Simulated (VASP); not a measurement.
Set up this calculation in VASP 6.6.1, as the native input.

* Task: single point
* Functional: r2SCAN
* Potentials or basis: VASP PAW PBE potentials, release 64 (Zr_sv, Ti_sv, N)
* Cutoff: 900 eV
* k mesh: 10 × 10 × 10
* Occupations: gaussian, width 0.02 eV
* Spin: no spin polarisation
* Further INCAR settings: ADDGRID = False; ALGO = Normal; EDIFF = 1e-08; NBANDS = 25

The structure of ZrTiN2 lies in POSCAR:

```
ZrTiN2
1.0
    1.5739121241      0.9086985885      5.1181518042
   -1.5739121241      0.9086985885      5.1181518042
    0.0000000000     -1.8173971771      5.1181518042
Zr Ti N
1 1 2
Direct
    0.5000000000      0.5000000000      0.5000000000
    0.0000000000      0.0000000000      0.0000000000
    0.2563260000      0.2563260000      0.2563260000
    0.7436740000      0.7436740000      0.7436740000
```

The cell comes from a database or a generator and needn't be the stable form of this composition.

The input as run:

INCAR

```
PREC = Accurate
ENCUT = 900
EDIFF = 1E-8
ISMEAR = 0
SIGMA = 0.02
LREAL = F
LASPH = T
NELM = 100
ALGO = Normal
ISIF = 2
LWAVE = F
LCHARG = F
METAGGA = R2SCAN
LMIXTAU = T
NBANDS = 25
ADDGRID = F
```

KPOINTS

```
regular mesh
0
Gamma
  10 10 10
```

Potentials or basis: VASP PAW PBE potentials, release 64 (Zr_sv, Ti_sv, N).

Launch:

```sh
$ cat potpaw_PBE.64/Zr_sv/POTCAR potpaw_PBE.64/Ti_sv/POTCAR potpaw_PBE.64/N/POTCAR > POTCAR
$ mpirun -np 1 vasp_std > vasp.out
```

Results of the run:

```json
{"Pressure": "-4.1 GPa", "Largest force": "0.235 eV/Å", "Band gap on the k mesh": "none (metal or under the smearing width)"}
```

Caveat: the PAW data sets were made with another functional, which shifts forces and pressure a little.

It took 78 min on 1 thread of Intel(R) Xeon(R) Platinum 8375C CPU @ 2.90GHz (Ice Lake), on a shared host, peak memory 0.66 GiB.
